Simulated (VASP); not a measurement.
# ScSi15C16 (a cell with a defect) in VASP: a series of runs

Aim: see how the results for ScSi15C16 (a cell with a defect) move with the level of theory and the settings. Levels: PBE, LDA. Tasks: single point.

All numbers are computed with VASP 6.6.1; they aren't measurements. Logs are shortened: lines on timing, memory, paths and dates and some standing lists are left out, and cuts for length are marked.

### 1 The cell of the first run

The cell holds a defect, 32 atoms: a = 6.188 Å, b = 6.188 Å, c = 10.129 Å, α = 90.00°, β = 90.00°, γ = 120.00°.

### 2 Single point, PBE

INCAR

```
SYSTEM = ScSi15C16
PREC = Accurate ; ENCUT = 520
EDIFF = 1E-6 ; ISMEAR = -1
SIGMA = 0.01 ; LREAL = Auto
LASPH = .TRUE. ; NELM = 120
ALGO = Normal ; ISIF = 2
LWAVE = .FALSE. ; LCHARG = .TRUE.
GGA = PE ; LELF = .TRUE.
LVHAR = .TRUE. ; NBANDS = 90
NELECT = 134.0 ; GGA_COMPAT = .FALSE.
```

KPOINTS

```
Automatic mesh
0
G
  1 1 1
  0 0 0
```

POSCAR

```
ScSi15C16
1.0
    6.1879230256      0.0000000581      0.0000000000
   -3.0939615631      5.3588985078      0.0000000000
    0.0000000000      0.0000000000     10.1287833594
Si Sc C
15 1 16
Direct
    0.3388453534      0.1643378170      0.9374474601
    0.0002554039     -0.0195543766      0.6948513399
    0.0057365589      0.0074366121      0.1839289356
    0.3405535342      0.6689275618      0.9371505023
    0.2225854966      0.8693004775      0.4180282906
    0.0049526833      0.5185517570      0.6954486192
    0.0075389676      0.5050124849      0.1840708370
    0.8456235047      0.1707830189      0.9334953469
    0.6479842441      0.3464638144      0.4335518819
    0.5101925453      0.0027850637      0.6867850846
    0.5149865238      0.0086754812      0.1809553427
    0.8322309119      0.6626833763      0.9428885297
    0.6462499173      0.7959752832      0.4340151549
    0.4918117704      0.4910521440      0.6890244891
    0.4967592161      0.4992339084      0.1853704351
    0.0717724342      0.2931503277      0.4498155755
    0.3361595650      0.1584044230      0.7502695722
    0.1673554116      0.3384186232      0.2462062904
   -0.0346991447     -0.1289522736      0.5126286748
    0.0039938971      0.0000291838     -0.0017174242
    0.3399371566      0.6703633839      0.7492600878
    0.1812747186      0.8465591953      0.2388959181
   -0.0231511335      0.6018914976      0.5123474297
    0.0058283534      0.5022120012     -0.0017712845
    0.8489178864      0.1717792707      0.7402420590
    0.6724009388      0.3418052133      0.2482035338
    0.5392212815      0.0188696616      0.4990531587
    0.5127921393      0.0048576095     -0.0038459406
    0.8210590979      0.6554250826      0.7604397752
    0.6699423066      0.8340173258      0.2487704199
    0.4639433983      0.4751315763      0.5047198009
    0.4996089524      0.4972754691      0.0005104780
```

Potentials or basis: VASP PAW PBE potentials, release 64 (Si, Sc_sv, C).

Command:

```console
> cat potpaw_PBE.64/Si/POTCAR potpaw_PBE.64/Sc_sv/POTCAR potpaw_PBE.64/C/POTCAR > POTCAR
> mpirun -np 1 vasp_gam > vasp.out
```

OUTCAR:

```text
SYSTEM = ScSi15C16
   PREC = Accurate
   ENCUT = 520
   EDIFF = 1E-6
   ISMEAR = -1
   LREAL = Auto
   LASPH = .TRUE.
   NELM = 120
   ISIF = 2
   GGA = PE
   NELECT = 134.0

 ion  position               nearest neighbor table
   1  0.339  0.164  0.937-  28 1.88  32 1.90  17 1.90  20 1.90  11 3.04   2 3.06  14 3.07  12 3.07
                             3 3.07   4 3.07   8 3.07  15 3.09  10 3.10   8 3.12   4 3.12  12 3.12
   2  0.000  0.980  0.695-  29 1.87  17 1.89  25 1.90  19 1.94   6 2.87  12 3.04  16 3.04   8 3.05
                             1 3.06  14 3.09  10 3.09  14 3.10  10 3.10
   3  0.006  0.007  0.184-  20 1.88  18 1.88  22 1.89  30 1.92  11 3.04  15 3.04   5 3.05  12 3.06
                             1 3.07   8 3.07   7 3.07   7 3.11  16 3.13  15 3.15  11 3.15
   4  0.341  0.669  0.937-  32 1.89  28 1.90  24 1.90  21 1.90   6 3.04  15 3.06  12 3.06  11 3.07
                             1 3.07  14 3.07   7 3.07   8 3.07  10 3.10   8 3.12   1 3.12  12 3.13
   5  0.223  0.869  0.418-  22 1.83  23 1.86  19 1.86  27 1.89   9 2.81  11 2.87  13 2.88   3 3.05
                             7 3.08  10 3.13  16 3.21  16 3.22
   6  0.005  0.519  0.695-  29 1.85  21 1.88  25 1.92  23 1.96   2 2.87  16 2.98  12 3.03   4 3.04
                             8 3.05  10 3.06  14 3.09  14 3.10  10 3.13
   7  0.008  0.505  0.184-  18 1.86  24 1.88  26 1.91  22 1.91  12 3.03  15 3.05  11 3.06   4 3.07
                             3 3.07   5 3.08  16 3.11   8 3.11   3 3.11  11 3.13  15 3.14
   8  0.846  0.171  0.933-  20 1.88  28 1.89  24 1.89  25 1.96   2 3.05   6 3.05  11 3.07   3 3.07
                             1 3.07   4 3.07  10 3.08  12 3.09  12 3.10   7 3.11   4 3.12   1 3.12
   9  0.648  0.346  0.434-  31 1.83  26 1.88  27 1.91  23 2.01  13 2.79  16 2.81   5 2.81  15 3.00
                            14 3.05  11 3.14
  10  0.510  0.003  0.687-  17 1.88  21 1.89  25 1.89  27 1.91   6 3.06   8 3.08  14 3.08   2 3.09
                             1 3.10   4 3.10   2 3.10  14 3.11   5 3.13   6 3.13
  11  0.515  0.009  0.181-  28 1.87  22 1.88  30 1.90  26 1.91   5 2.87   3 3.04   1 3.04   7 3.06
                             4 3.07   8 3.07  15 3.09  15 3.10   7 3.13   9 3.14   3 3.15
  12  0.832  0.663  0.943-  29 1.85  32 1.88  24 1.88  20 1.89   7 3.03   6 3.03   2 3.04  15 3.04
                             3 3.06   4 3.06   1 3.07   8 3.09   8 3.10   1 3.12   4 3.13
  13  0.646  0.796  0.434-  31 1.87  30 1.89  27 1.92  19 1.96   9 2.79   5 2.88  16 2.88  15 2.98
                            14 3.06
  14  0.492  0.491  0.689-  31 1.87  21 1.88  17 1.89  29 1.91   9 3.05  13 3.06   1 3.07   4 3.07
                            10 3.08   2 3.09   6 3.09   6 3.10   2 3.10  10 3.11
  15  0.497  0.499  0.185-  18 1.87  32 1.87  26 1.90  30 1.91  13 2.98   9 3.00   3 3.04  12 3.04
                             7 3.05   4 3.06   1 3.09  11 3.09  11 3.10   7 3.14   3 3.15
  16  0.072  0.293  0.450-  18 2.13  31 2.18  23 2.35  19 2.44   9 2.81  13 2.88   6 2.98   2 3.04
                             7 3.11   3 3.13   5 3.21   5 3.22
  17  0.336  0.158  0.750-  10 1.88   2 1.89  14 1.89   1 1.90
  18  0.167  0.338  0.246-   7 1.86  15 1.87   3 1.88  16 2.13
  19  0.965  0.871  0.513-  23 1.70   5 1.86   2 1.94  13 1.96  16 2.44
  20  0.004  0.000  0.998-   3 1.88   8 1.88  12 1.89   1 1.90
  21  0.340  0.670  0.749-   6 1.88  14 1.88  10 1.89   4 1.90
  22  0.181  0.847  0.239-   5 1.83  11 1.88   3 1.89   7 1.91
  23  0.977  0.602  0.512-  19 1.70   5 1.86   6 1.96   9 2.01  16 2.35
  24  0.006  0.502  0.998-  12 1.88   7 1.88   8 1.89   4 1.90
  25  0.849  0.172  0.740-  10 1.89   2 1.90   6 1.92   8 1.96
  26  0.672  0.342  0.248-   9 1.88  15 1.90   7 1.91  11 1.91
  27  0.539  0.019  0.499-   5 1.89   9 1.91  10 1.91  13 1.92
  28  0.513  0.005  0.996-  11 1.87   1 1.88   8 1.89   4 1.90
  29  0.821  0.655  0.760-   6 1.85  12 1.85   2 1.87  14 1.91
  30  0.670  0.834  0.249-  13 1.89  11 1.90  15 1.91   3 1.92
  31  0.464  0.475  0.505-   9 1.83  13 1.87  14 1.87  16 2.18
  32  0.500  0.497  0.001-  15 1.87  12 1.88   4 1.89   1 1.90

  LATTYP: Found a hexagonal cell.
 ALAT       =     6.1879230256
 C/A-ratio  =     1.6368631797

  Lattice vectors:

 A1 = (   6.1879230256,   0.0000000581,   0.0000000000)
 A2 = (  -3.0939615631,   5.3588985078,   0.0000000000)
 A3 = (   0.0000000000,   0.0000000000,  10.1287833594)

Analysis of symmetry for initial positions (statically):
=====================================================================
 Subroutine PRICEL returns:
 Original cell was already a primitive cell.

 Routine SETGRP: Setting up the symmetry group for a
 hexagonal supercell.

 Subroutine GETGRP returns: Found  1 space group operations
 (whereof  1 operations were pure point group operations)
 out of a pool of 24 trial point group operations.

The static configuration has the point symmetry C_1 .

Analysis of symmetry for dynamics (positions and initial velocities):
=====================================================================
 Subroutine PRICEL returns:
 Original cell was already a primitive cell.

 Routine SETGRP: Setting up the symmetry group for a
 hexagonal supercell.
[... 105 lines left out ...]
     0.161605112  0.093302757  0.000000000     1.000000000  0.000000000  0.000000000
    -0.000000002  0.186605511  0.000000000     0.000000000  1.000000000  0.000000000
     0.000000000  0.000000000  0.098728541     0.000000000  0.000000000  1.000000000

  Length of vectors
     0.186605511  0.186605511  0.098728541

  Shift w.r.t. Gamma in fractional coordinates (k-lattice)
     0.000000000  0.000000000  0.000000000

 Subroutine IBZKPT returns following result:
 ===========================================

 Found      1 irreducible k-points:

 Following reciprocal coordinates:
            Coordinates               Weight
  0.000000  0.000000  0.000000      1.000000
   k-points           NKPTS =      1   k-points in BZ     NKDIM =      1   number of bands    NBANDS=     90
   number of dos      NEDOS =    301   number of ions     NIONS =     32
   total plane-waves  NPLWV = 184320
   dimension x,y,z NGX =    48 NGY =   48 NGZ =   80
   dimension x,y,z NGXF=    96 NGYF=   96 NGZF=  160
   ions per type =              15   1  16
   NGX,Y,Z   is equivalent  to a cutoff of  12.90, 12.90, 13.13 a.u.
   NGXF,Y,Z  is equivalent  to a cutoff of  25.79, 25.79, 26.26 a.u.
 SYSTEM =  ScSi15C16
   PREC   = accura    normal or accurate (medium, high low for compatibility)
   ISTART =      0    job   : 0-new  1-cont  2-samecut
   ICHARG =      2    charge: 1-file 2-atom 10-const
   ISPIN  =      1    spin polarized calculation?
   LNONCOLLINEAR =      F non collinear calculations
   LSORBIT =      F    spin-orbit coupling
   LASPH  =      T    aspherical Exc in radial PAW
   ENCUT  =  520.0 eV  38.22 Ry    6.18 a.u.  11.51 11.51 18.83*2*pi/ulx,y,z
   NELM   =    120;   NELMIN=  2; NELMDL= -5     # of ELM steps
   EDIFF  = 0.1E-05   stopping-criterion for ELM
   LREAL  =      T    real-space projection
   EDIFFG = 0.1E-04   stopping-criterion for IOM
   NSW    =      0    number of steps for IOM
   IBRION =     -1    ionic relax: 0-MD 1-quasi-New 2-CG
   NFREE  =      0    steps in history (QN), initial steepest desc. (CG)
   ISIF   =      2    stress and relaxation
   ISYM   =      2    0-nonsym 1-usesym 2-fastsym
   POTIM  = 0.5000    time-step for ionic-motion
   TEBEG  =    0.0;   TEEND  =   0.0 temperature during run
   PSTRESS=    0.0 pullay stress
   NELECT =     134.0000    total number of electrons
   NUPDOWN=      -1.0000    fix difference up-down
   EMIN   =  10.00;   EMAX   =-10.00  energy-range for DOS
   EFERMI =   0.00;   METHOD = LEGACY
   ISMEAR =    -1;   SIGMA  =   0.01  broadening in eV -4-tet -1-fermi 0-gaus
   EFERMI_NEDOS =   21; number of points for ismear=-14 and -15
   IALGO  =     38    algorithm
   IMIX   =      4    mixing-type and parameters
     AMIX     =   0.40;   BMIX     =  1.00
     AMIX_MAG =   1.60;   BMIX_MAG =  1.00
  volume/ion in A,a.u.               =      10.50        70.83
  Fermi-wavevector in a.u.,A,eV,Ry     =   1.205176  2.277453 19.761775  1.452450
  Thomas-Fermi vector in A             =   2.340880
   LORBIT       =      0    0 simple, 1 ext, 2 COOP (PROOUT), +10 PAW based schemes
   GGA     = PE    functional components
   LHFCALC =     F    Hartree Fock is set to
   AEXX    =    0.0000 exact exchange contribution
   IVDW    =     0    specifies the selected vdW correction
   LEPSILON=     F    determine dielectric tensor
   LRPA    =     F    only Hartree local field effects (RPA)
 non-spin polarized calculation
  energy-cutoff  :      520.00
  volume of cell :      335.88
 maximum number of plane-waves:      4519
 NGX is ok and might be reduce to    48
   NGX = 23   NGY = 23   NGZ = 37

 number of electron     134.0000002 magnetization

 Free energy of the ion-electron system (eV)
  ---------------------------------------------------
  ext. energy  EPLUGINS =         0.00000000
  ---------------------------------------------------
  free energy    TOTEN  =      -230.29547487 eV

  energy without entropy =     -230.29547487  energy(sigma->0) =     -230.29547487

 E-fermi :   8.5011     XC(G=0): -11.2587

 val. band max:        8.1623565225   @ k =   0.0000   0.0000   0.0000
 cond. band min:       9.5026366931   @ k =   0.0000   0.0000   0.0000
 fundamental gap:      1.3402801705
 Fermi energy:         8.5010767211

 k-point     1 :       0.0000    0.0000    0.0000
  band No.  band energies     occupation
      1     -40.7176      2.00000
      2     -19.5470      2.00000
      3     -19.3762      2.00000
      4     -19.3619      2.00000
      5      -7.4765      2.00000
      6      -6.4120      2.00000
[... 71 lines left out ...]
     78      12.1272      0.00000
     79      12.1464      0.00000
 [bands above 79 left out]

------------------------ aborting loop because EDIFF is reached ----------------------------------------

  FORCE on cell =-STRESS in cart. coord.  units (eV):
  Direction    XX          YY          ZZ          XY          YZ          ZX
  --------------------------------------------------------------------------------------
  -------------------------------------------------------------------------------------
  Total        7.9463354      3.0011080    -10.9888751      2.9185110     -0.8941628      0.1150519
  in kB       37.9052838     14.3157627    -52.4186822     13.9217616     -4.2652987      0.5488158
  external PRESSURE =      -0.0658786 kB  Pullay stress =       0.0000000 kB

 VOLUME and BASIS-vectors are now :
 -----------------------------------------------------------------------------
  energy-cutoff  :      520.00
  volume of cell :      335.88
      direct lattice vectors                 reciprocal lattice vectors
     6.187923026  0.000000058  0.000000000     0.161605112  0.093302757  0.000000000
    -3.093961563  5.358898508  0.000000000    -0.000000002  0.186605511  0.000000000
     0.000000000  0.000000000 10.128783359     0.000000000  0.000000000  0.098728541

 POSITION                                       TOTAL-FORCE (eV/Angst)
 -----------------------------------------------------------------------------------
      1.58829      0.88067      9.49520        -0.152429      0.102871      0.422163
     -3.03188      5.25411      7.03800         0.093518      0.145885      0.594857
      0.01249      0.03985      1.86298        -0.068700      0.323920      0.339373
      0.03768      3.58471      9.49219        -0.090754      0.041416      0.417021
     -1.31224      4.65849      4.23412        -1.153054     -0.946769      0.630119
     -1.57373      2.77887      7.04405         0.246078     -0.393005      0.468712
[... 24 lines left out ...]
      1.40081      2.54618      5.11220        -0.320812      0.141795     -0.284707
      1.55299      2.66485      0.00517        -0.007365     -0.066264     -0.185712
 -----------------------------------------------------------------------------------
    total drift:                               -0.019843     -0.003457      0.027816

  FREE ENERGIE OF THE ION-ELECTRON SYSTEM (eV)
  ---------------------------------------------------
  free  energy   TOTEN  =      -230.2954748675 eV

  energy  without entropy=     -230.2954748675  energy(sigma->0) =     -230.29547487
```

Wall time 2.1 min (1 thread of Intel Xeon 8481C, shared host); peak memory 0.41 GiB.

Results:

| Item | Value |
| --- | --- |
| Free energy | -230.2955 eV |
| Largest force | 1.620 eV/Å |

Forces on the atoms (eV/Å):
```
Si  -0.152  0.103  0.422
Si   0.094  0.146  0.595
Si  -0.069  0.324  0.339
Si  -0.091  0.041  0.417
Si  -1.153 -0.947  0.630
Si   0.246 -0.393  0.469
Si   0.120 -0.070  0.314
Si  -0.092  0.037  0.651
Si   0.457  0.108  0.301
Si  -0.012 -0.106  0.644
Si  -0.222  0.023  0.400
Si  -0.082  0.156  0.354
Si  -0.020  0.358  0.305
Si  -0.037 -0.125  0.500
Si  -0.026  0.129  0.421
Sc  -0.015 -0.228  0.929
C   -0.152 -0.182 -0.625
C   -0.496 -0.522 -0.951
C    0.895 -0.085 -0.691
C    0.086 -0.177 -0.299
C   -0.326  0.227 -0.471
C    0.587  0.135 -0.437
C   -0.360  0.319 -0.761
C   -0.021  0.096 -0.292
C    0.096  0.317 -0.809
C    0.118 -0.123 -0.171
C    0.783  0.392 -0.737
C    0.210 -0.020 -0.583
C   -0.244  0.185 -0.177
C    0.208 -0.192 -0.218
C   -0.321  0.142 -0.285
C   -0.007 -0.066 -0.186
```

Caveat: the k points lie up to 1.17 Å⁻¹ apart, too coarse for converged energies, forces and pressures; the cell carries a net charge on a neutralising background, which shifts energy and pressure; the cell is charged against a uniform background, so pressure and absolute levels hang on convention.

### 3 Single point, LDA

INCAR

```
ALGO = Normal ; EDIFF = 1E-6
ENCUT = 520 ; GGA_COMPAT = False
ISIF = 2 ; ISMEAR = -1
LASPH = True ; LCHARG = False
LREAL = Auto ; LWAVE = False
NBANDS = 90 ; NELECT = 134.0
NELM = 120 ; PREC = Accurate
SIGMA = 0.01
```

KPOINTS

```
Automatic mesh
0
Gamma
  1 1 1
  0.25 0.25 0.25
```

POSCAR is that of step 2.

Potentials or basis: VASP PAW LDA potentials, release 64 (Si, Sc_sv, C).

Command:

```console
> cat potpaw_LDA.64/Si/POTCAR potpaw_LDA.64/Sc_sv/POTCAR potpaw_LDA.64/C/POTCAR > POTCAR
> mpirun -np 1 vasp_std > vasp.out
```

It took 5.5 min on 1 thread of Intel Xeon (Emerald Rapids), shared host; peak memory 0.4 GiB.

Results (log left out):

| Item | Value |
| --- | --- |
| Free energy | -277.6326 eV |
| Largest force | 0.638 eV/Å |

Forces in eV/Å, atoms in the order of the input:
```
Si  -0.109  0.073 -0.004
Si   0.162 -0.148 -0.008
Si  -0.096  0.074  0.003
Si  -0.073  0.081 -0.032
Si   0.137 -0.165  0.027
Si   0.057 -0.069 -0.163
Si  -0.109  0.109 -0.041
Si  -0.102  0.032 -0.025
Si   0.288  0.348  0.076
Si   0.113 -0.020 -0.012
Si  -0.088  0.072 -0.047
Si  -0.163  0.105 -0.039
Si   0.002 -0.032  0.092
Si   0.059 -0.059 -0.008
Si  -0.075  0.066 -0.019
Sc   0.507  0.069 -0.381
C   -0.178  0.080 -0.093
C    0.180 -0.224  0.016
C    0.243 -0.167  0.136
C    0.042 -0.046  0.010
C   -0.185  0.041  0.120
C    0.188 -0.194  0.068
C   -0.584 -0.210  0.090
C    0.044 -0.058  0.042
C   -0.176  0.055  0.112
C    0.107 -0.142  0.039
C   -0.186 -0.192 -0.040
C    0.062 -0.082  0.019
C   -0.113  0.245 -0.026
C    0.185 -0.038 -0.010
C   -0.236  0.379  0.045
C    0.095  0.018  0.051
```

Levels at points of the mesh, in eV from the Fermi level:
```
           k point  band 64  band 65  band 66  band 67  band 68  band 69  band 70  band 71
(0.25, 0.25, 0.25)    -0.99    -0.95    -0.79    -0.36     2.26     2.59     2.67     3.11
```

Caveat: the k points lie up to 0.59 Å⁻¹ apart; the cell carries a net charge on a neutralising background, which shifts energy and pressure; the cell is charged against a uniform background, so pressure and absolute levels hang on convention.
